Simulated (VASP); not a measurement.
Wanted: the native input for a VASP 6.6.1 run.

```
Task                   : md scan
Functional             : PBE
Potentials or basis    : VASP PAW PBE potentials, release 64 (Cd, S)
Cutoff                 : 420 eV
k mesh                 : 8 × 8 × 8
Occupations            : gaussian, width 0.03 eV
Spin                   : no spin polarisation
Mode name              : optical mode at Gamma along x
Step ang               : 0.01
Start ang              : -0.04
Mode mass amu          : 24.9456
Ladder                 : scan
Ladder role            : optimised
Further INCAR settings : ALGO = Normal; EDIFF = 1e-05; ISYM = 0; IBRION = 0; POTIM = 1; NSW = 9
```

The structure of CdS lies in POSCAR:

```
CdS
1.0
    0.0000000000      2.7532440000      2.7532440000
    2.7532440000      0.0000000000      2.7532440000
    2.7532440000      2.7532440000      0.0000000000
Cd S
1 1
Direct
    0.0016119780     -0.0016119780     -0.0016119780
    0.4943478198      0.5056521802      0.5056521802

    0.0022190844   0.0000000000   0.0000000000
   -0.0077809156   0.0000000000   0.0000000000
```

Measurements of this composition are mostly on another form, of space group No. 186.

One way to write it, as run:

INCAR

```
SYSTEM = CdS
GGA = PE
PREC = Accurate
ENCUT = 420
EDIFF = 1E-5
ALGO = Normal
LREAL = .FALSE.
LASPH = .TRUE.
ISMEAR = 0
SIGMA = 0.03
ISYM = 0
LWAVE = .FALSE.
LCHARG = .FALSE.
IBRION = 0
SMASS = -2
POTIM = 1
NSW = 9
NELMIN = 4
KPAR = 2
```

KPOINTS

```
Automatic mesh
0
Gamma
  8 8 8
  0 0 0
```

Potentials or basis: VASP PAW PBE potentials, release 64 (Cd, S).

Launch:

```sh
$ cat potpaw_PBE.64/Cd/POTCAR potpaw_PBE.64/S/POTCAR > POTCAR
$ mpirun -np 2 vasp_std > vasp.out
```

Wall time 110 s on 2 MPI ranks on Intel(R) Xeon(R) Platinum 8375C CPU @ 2.90GHz (Ice Lake), with other jobs on the host, peak memory 0.33 GiB a rank.
